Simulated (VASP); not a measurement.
# Cs8Cd9Cl24 (a cell with a defect) in VASP: relaxation of the atoms with LDA

Aim: the relaxation of the atoms of Cs8Cd9Cl24 (a cell with a defect) with LDA.

Everything below comes from runs of VASP 6.6.1. Logs are shortened: lines on timing, memory, paths and dates and some standing lists are left out, and cuts for length are marked.

### 1 The cell of the first run

The cell holds a defect, 41 atoms: a = 10.226 Å, b = 10.226 Å, c = 10.226 Å, α = 90.00°, β = 90.00°, γ = 90.00°.

### 2 Relaxation of the atoms, LDA

File INCAR:

```
PREC = Accurate
ENCUT = 520
EDIFF = 1E-6
ISMEAR = 0
SIGMA = 0.01
LREAL = Auto
LASPH = T
NELM = 100
ALGO = Normal
ISIF = 2
LWAVE = F
LCHARG = F
IBRION = 2
NSW = 90
EDIFFG = -0.015
NELECT = 346.0
NCORE = 4
```

File KPOINTS:

```
Automatic mesh
0
Gamma
  1 1 1
  0.25 0.25 0.25
```

File POSCAR:

```
Cs8Cd9Cl24
1.0
   10.2262133200      0.0000000000      0.0000000000
    0.0000000000     10.2262133200      0.0000000000
    0.0000000000      0.0000000000     10.2262133200
Cs Cd Cl
8 9 24
Direct
    0.0000000000      0.0000000000      0.0000000000
    0.0000000000      0.0000000000      0.5000000000
    0.0000000000      0.5000000000      0.0000000000
    0.0000000000      0.5000000000      0.5000000000
    0.5000000000      0.0000000000      0.0000000000
    0.5000000000      0.0000000000      0.5000000000
    0.5000000000      0.5000000000      0.0000000000
    0.5000000000      0.5000000000      0.5000000000
    0.2500000000      0.2500000000      0.2500000000
    0.2500000000      0.2500000000      0.7500000000
    0.2500000000      0.7500000000      0.2500000000
    0.2500000000      0.7500000000      0.7500000000
    0.7500000000      0.2500000000      0.2500000000
    0.7500000000      0.2500000000      0.7500000000
    0.7500000000      0.7500000000      0.2500000000
    0.7500000000      0.7500000000      0.7500000000
    0.3750000000      0.1250000000      0.1250000000
    0.0000000000      0.2500000000      0.2500000000
    0.2500000000      0.2500000000      0.0000000000
    0.2500000000      0.0000000000      0.2500000000
    0.0000000000      0.2500000000      0.7500000000
    0.2500000000      0.2500000000      0.5000000000
    0.2500000000      0.0000000000      0.7500000000
    0.0000000000      0.7500000000      0.2500000000
    0.2500000000      0.7500000000      0.0000000000
    0.2500000000      0.5000000000      0.2500000000
    0.0000000000      0.7500000000      0.7500000000
    0.2500000000      0.7500000000      0.5000000000
    0.2500000000      0.5000000000      0.7500000000
    0.5000000000      0.2500000000      0.2500000000
    0.7500000000      0.2500000000      0.0000000000
    0.7500000000      0.0000000000      0.2500000000
    0.5000000000      0.2500000000      0.7500000000
    0.7500000000      0.2500000000      0.5000000000
    0.7500000000      0.0000000000      0.7500000000
    0.5000000000      0.7500000000      0.2500000000
    0.7500000000      0.7500000000      0.0000000000
    0.7500000000      0.5000000000      0.2500000000
    0.5000000000      0.7500000000      0.7500000000
    0.7500000000      0.7500000000      0.5000000000
    0.7500000000      0.5000000000      0.7500000000
```

Potentials or basis: VASP PAW LDA potentials, release 64 (Cs_sv, Cd, Cl).

Command:

```
cat potpaw_LDA.64/Cs_sv/POTCAR potpaw_LDA.64/Cd/POTCAR potpaw_LDA.64/Cl/POTCAR > POTCAR
mpirun -np 4 vasp_std > vasp.out
```

OUTCAR:

```text
PREC = Accurate
   ENCUT = 520
   EDIFF = 1E-6
   ISMEAR = 0
   LREAL = Auto
   LASPH = T
   NELM = 100
   ISIF = 2
   IBRION = 2
   NSW = 90
   EDIFFG = -0.015
   NELECT = 346.0

 ion  position               nearest neighbor table
   1  0.000  0.000  0.000-
   2  0.000  0.000  0.500-
   3  0.000  0.500  0.000-
   4  0.000  0.500  0.500-
   5  0.500  0.000  0.000-  17 2.21
   6  0.500  0.000  0.500-
   7  0.500  0.500  0.000-
   8  0.500  0.500  0.500-
   9  0.250  0.250  0.250-  17 2.21  18 2.56  19 2.56  20 2.56  22 2.56  26 2.56  30 2.56
  10  0.250  0.250  0.750-  19 2.56  21 2.56  22 2.56  23 2.56  29 2.56  33 2.56
  11  0.250  0.750  0.250-  20 2.56  24 2.56  25 2.56  26 2.56  28 2.56  36 2.56
  12  0.250  0.750  0.750-  23 2.56  25 2.56  27 2.56  28 2.56  29 2.56  39 2.56
  13  0.750  0.250  0.250-  18 2.56  30 2.56  31 2.56  32 2.56  34 2.56  38 2.56
  14  0.750  0.250  0.750-  21 2.56  31 2.56  33 2.56  34 2.56  35 2.56  41 2.56
  15  0.750  0.750  0.250-  24 2.56  32 2.56  36 2.56  37 2.56  38 2.56  40 2.56
  16  0.750  0.750  0.750-  27 2.56  35 2.56  37 2.56  39 2.56  40 2.56  41 2.56
  17  0.375  0.125  0.125-   5 2.21   9 2.21  19 2.21  20 2.21  30 2.21
  18  0.000  0.250  0.250-   9 2.56  13 2.56
  19  0.250  0.250  0.000-  17 2.21  10 2.56   9 2.56
  20  0.250  0.000  0.250-  17 2.21  11 2.56   9 2.56
  21  0.000  0.250  0.750-  10 2.56  14 2.56
  22  0.250  0.250  0.500-   9 2.56  10 2.56
  23  0.250  0.000  0.750-  10 2.56  12 2.56
  24  0.000  0.750  0.250-  11 2.56  15 2.56
  25  0.250  0.750  0.000-  11 2.56  12 2.56
  26  0.250  0.500  0.250-   9 2.56  11 2.56
  27  0.000  0.750  0.750-  12 2.56  16 2.56
  28  0.250  0.750  0.500-  11 2.56  12 2.56
  29  0.250  0.500  0.750-  10 2.56  12 2.56
  30  0.500  0.250  0.250-  17 2.21  13 2.56   9 2.56
  31  0.750  0.250  0.000-  13 2.56  14 2.56
  32  0.750  0.000  0.250-  13 2.56  15 2.56
  33  0.500  0.250  0.750-  10 2.56  14 2.56
  34  0.750  0.250  0.500-  13 2.56  14 2.56
  35  0.750  0.000  0.750-  14 2.56  16 2.56
  36  0.500  0.750  0.250-  11 2.56  15 2.56
  37  0.750  0.750  0.000-  15 2.56  16 2.56
  38  0.750  0.500  0.250-  13 2.56  15 2.56
  39  0.500  0.750  0.750-  12 2.56  16 2.56
  40  0.750  0.750  0.500-  15 2.56  16 2.56
  41  0.750  0.500  0.750-  14 2.56  16 2.56

  LATTYP: Found a simple cubic cell.
 ALAT       =    10.2262133200

  Lattice vectors:

 A1 = (  10.2262133200,   0.0000000000,   0.0000000000)
 A2 = (   0.0000000000,  10.2262133200,   0.0000000000)
 A3 = (   0.0000000000,   0.0000000000,  10.2262133200)

Analysis of symmetry for initial positions (statically):
=====================================================================
 Subroutine PRICEL returns:
 Original cell was already a primitive cell.

[... 210 lines left out ...]
 non-spin polarized calculation
 Gauss-broadening in eV      SIGMA  =   0.01
  energy-cutoff  :      520.00
  volume of cell :     1069.41
 maximum number of plane-waves:     28807
 NGX is ok and might be reduce to    80
   NGX = 39   NGY = 39   NGZ = 39

--------------------------------------- Ionic step        1  -------------------------------------------

 number of electron     346.0000022 magnetization

 Free energy of the ion-electron system (eV)
  ---------------------------------------------------
  ext. energy  EPLUGINS =         0.00000000
  ---------------------------------------------------
  free energy    TOTEN  =      -132.58244434 eV

  energy without entropy =     -132.58244434  energy(sigma->0) =     -132.58244434

------------------------ aborting loop because EDIFF is reached ----------------------------------------

  FORCE on cell =-STRESS in cart. coord.  units (eV):
  Direction    XX          YY          ZZ          XY          YZ          ZX
  --------------------------------------------------------------------------------------
  -------------------------------------------------------------------------------------
  Total        9.8327667      9.8327667      9.8327667    -11.9657321     11.9657321    -11.9657321
  in kB       14.7313237     14.7313237     14.7313237    -17.9269049     17.9269049    -17.9269049
  external PRESSURE =      14.7313237 kB  Pullay stress =       0.0000000 kB
[... 206 lines left out ...]
  FREE ENERGIE OF THE ION-ELECTRON SYSTEM (eV)
  ---------------------------------------------------
  free  energy   TOTEN  =      -137.7720809320 eV

  energy  without entropy=     -137.7720809320  energy(sigma->0) =     -137.77208093

[... ionic steps 4 to 50 ...]

--------------------------------------- Ionic step       51  -------------------------------------------

 number of electron     346.0000063 magnetization

------------------------ aborting loop because EDIFF is reached ----------------------------------------
[... 145 lines left out ...]
--------------------------------------- Ionic step       53  -------------------------------------------

 number of electron     346.0000073 magnetization

 Free energy of the ion-electron system (eV)
  ---------------------------------------------------
  ext. energy  EPLUGINS =         0.00000000
  ---------------------------------------------------
  free energy    TOTEN  =      -138.67371197 eV

  energy without entropy =     -138.67371197  energy(sigma->0) =     -138.67371197

 E-fermi :   0.5351     XC(G=0):  -9.4544

 val. band max:        0.4750691107   @ k =  -0.2500   0.2500   0.2500
 cond. band min:       3.0165993669   @ k =  -0.2500   0.2500   0.2500
 fundamental gap:      2.5415302562
 Fermi energy:         0.5350583794

 k-point     1 :       0.2500    0.2500    0.2500
  band No.  band energies     occupation
      1     -18.6930      2.00000
      2     -18.6168      2.00000
      3     -18.2416      2.00000
      4     -18.2366      2.00000
      5     -18.2365      2.00000
      6     -18.2226      2.00000
[... 177 lines left out ...]
    184       6.3847      0.00000
    185       6.3862      0.00000

 k-point     2 :      -0.2500    0.2500    0.2500
  band No.  band energies     occupation
      1     -18.6930      2.00000
      2     -18.6168      2.00000
      3     -18.2417      2.00000
      4     -18.2365      2.00000
      5     -18.2365      2.00000
      6     -18.2225      2.00000
[... 177 lines left out ...]
    184       6.3861      0.00000
    185       6.3861      0.00000
 [bands above 185 left out]

------------------------ aborting loop because EDIFF is reached ----------------------------------------

  FORCE on cell =-STRESS in cart. coord.  units (eV):
  Direction    XX          YY          ZZ          XY          YZ          ZX
  --------------------------------------------------------------------------------------
  -------------------------------------------------------------------------------------
  Total       -5.3211404     -5.3211404     -5.3211404     -1.2986856      1.2986856     -1.2986856
  in kB       -7.9720637     -7.9720637     -7.9720637     -1.9456739      1.9456739     -1.9456739
  external PRESSURE =      -7.9720637 kB  Pullay stress =       0.0000000 kB
[... 56 lines left out ...]
  FREE ENERGIE OF THE ION-ELECTRON SYSTEM (eV)
  ---------------------------------------------------
  free  energy   TOTEN  =      -138.6737119712 eV

  energy  without entropy=     -138.6737119712  energy(sigma->0) =     -138.67371197

 reached required accuracy - stopping structural energy minimisation
```

Wall time 1.8 h (4 MPI ranks of Intel Xeon Platinum 8375C at 2.90GHz (Ice Lake), shared host); peak memory 0.39 GiB.

Results:

```yaml
Free_energy: -138.6737 eV
Energy_gained_by_relaxing: 148.6 meV/atom
Ionic_steps: 53
Largest_force_after_relaxing: 0.014 eV/Å
```

Forces on the atoms (eV/Å):
```
Cs  -0.002 -0.002 -0.002
Cs  -0.001 -0.003  0.001
Cs  -0.001  0.001 -0.003
Cs   0.002 -0.002 -0.002
Cs  -0.008  0.008  0.008
Cs   0.002 -0.002  0.002
Cs   0.002  0.002 -0.002
Cs   0.003  0.001  0.001
Cd  -0.008  0.008  0.008
Cd  -0.001  0.001  0.000
Cd  -0.001  0.000  0.001
Cd   0.001  0.002  0.002
Cd   0.000  0.001  0.001
Cd  -0.002 -0.001  0.002
Cd  -0.002  0.002 -0.001
Cd   0.000  0.000  0.000
Cd  -0.004  0.004  0.004
Cl   0.008  0.000  0.000
Cl  -0.001  0.001  0.002
Cl  -0.001  0.002  0.001
Cl   0.002 -0.002 -0.001
Cl   0.000  0.000 -0.008
Cl   0.001 -0.005  0.000
Cl   0.002 -0.001 -0.002
Cl   0.001  0.000 -0.005
Cl   0.000 -0.008  0.000
Cl  -0.001  0.000  0.000
Cl   0.002 -0.001 -0.002
Cl   0.002 -0.002 -0.001
Cl  -0.002  0.001  0.001
Cl   0.000 -0.001 -0.005
Cl   0.000 -0.005 -0.001
Cl   0.005 -0.001  0.000
Cl   0.001 -0.002 -0.002
Cl   0.002  0.006 -0.002
Cl   0.005  0.000 -0.001
Cl   0.002 -0.002  0.006
Cl   0.001 -0.002 -0.002
Cl  -0.006 -0.002 -0.002
Cl   0.000  0.000  0.001
Cl   0.000  0.001  0.000
```

The path:
```csv
step,energy change (eV),largest force (eV/Å),pressure (GPa)
1,0.0000,12.3326,1.47
3,-5.1896,1.3341,-0.36
5,-5.4783,0.5052,-0.63
7,-5.7703,0.7221,-0.88
9,-5.8846,0.3358,-0.85
11,-5.9476,0.3197,-1.02
13,-6.0014,0.1209,-0.98
15,-6.0186,0.0726,-1.00
17,-6.0239,0.0887,-1.00
19,-6.0280,0.0530,-1.01
21,-6.0307,0.0607,-1.01
23,-6.0352,0.0763,-0.96
25,-6.0388,0.0838,-0.97
27,-6.0434,0.0764,-0.94
29,-6.0440,0.1104,-0.93
31,-6.0521,0.1003,-0.89
33,-6.0616,0.1558,-0.92
35,-6.0726,0.1267,-0.89
37,-6.0804,0.0875,-0.84
39,-6.0851,0.0347,-0.81
41,-6.0875,0.0252,-0.80
43,-6.0891,0.0277,-0.80
45,-6.0899,0.0301,-0.81
47,-6.0900,0.0261,-0.81
49,-6.0907,0.0171,-0.81
51,-6.0911,0.0217,-0.80
53,-6.0913,0.0142,-0.80
```

Final structure:
```xyz
41
Lattice="10.2262 0.0000 0.0000 0.0000 10.2262 0.0000 0.0000 0.0000 10.2262" Properties=species:S:1:pos:R:3 pbc="T T T"
Cs   10.1757   10.0972   10.0972
Cs   10.1578   10.1226    5.1816
Cs   10.1578    5.1816   10.1226
Cs   10.0091    5.3303    5.3303
Cs    5.4212    9.9182    9.9182
Cs    5.2421   10.0972    5.1636
Cs    5.2421    5.1636   10.0972
Cs    5.2167    5.1816    5.1816
Cd    1.7073    3.4058    3.4058
Cd    2.5806    2.5325    7.6480
Cd    2.5806    7.6480    2.5325
Cd    2.5877    7.6440    7.6440
Cd    7.6914    2.5325    2.5325
Cd    7.6953    2.5254    7.6440
Cd    7.6953    7.6440    2.5254
Cd    7.7055    7.6338    7.6338
Cd    3.5573    1.5558    1.5558
Cl   10.2044    2.2820    2.2820
Cl    2.3481    2.7650   10.1684
Cl    2.3481   10.1684    2.7650
Cl    0.0333    2.5592    7.5651
Cl    2.8311    2.2820    5.1349
Cl    2.6244   10.2084    7.7389
Cl    0.0333    7.5651    2.5592
Cl    2.6244    7.7389   10.2084
Cl    2.8311    5.1349    2.2820
Cl    0.0304    7.6711    7.6711
Cl    2.5539    7.5651    5.0799
Cl    2.5539    5.0799    7.5651
Cl    5.1709    2.7650    2.7650
Cl    7.6004    2.4887   10.2084
Cl    7.6004   10.2084    2.4887
Cl    5.1309    2.4887    7.7389
Cl    7.7743    2.5592    5.0799
Cl    7.7386   10.1897    7.6007
Cl    5.1309    7.7389    2.4887
Cl    7.7386    7.6007   10.1897
Cl    7.7743    5.0799    2.5592
Cl    5.1496    7.6007    7.6007
Cl    7.6682    7.6711    5.0827
Cl    7.6682    5.0827    7.6711
```

Caveat: the k points lie up to 0.61 Å⁻¹ apart; the cell carries a net charge on a neutralising background, which shifts energy and pressure; the cell is charged against a uniform background, so pressure and absolute levels hang on convention; spin-orbit coupling is left out, which moves the levels of the heavy elements.
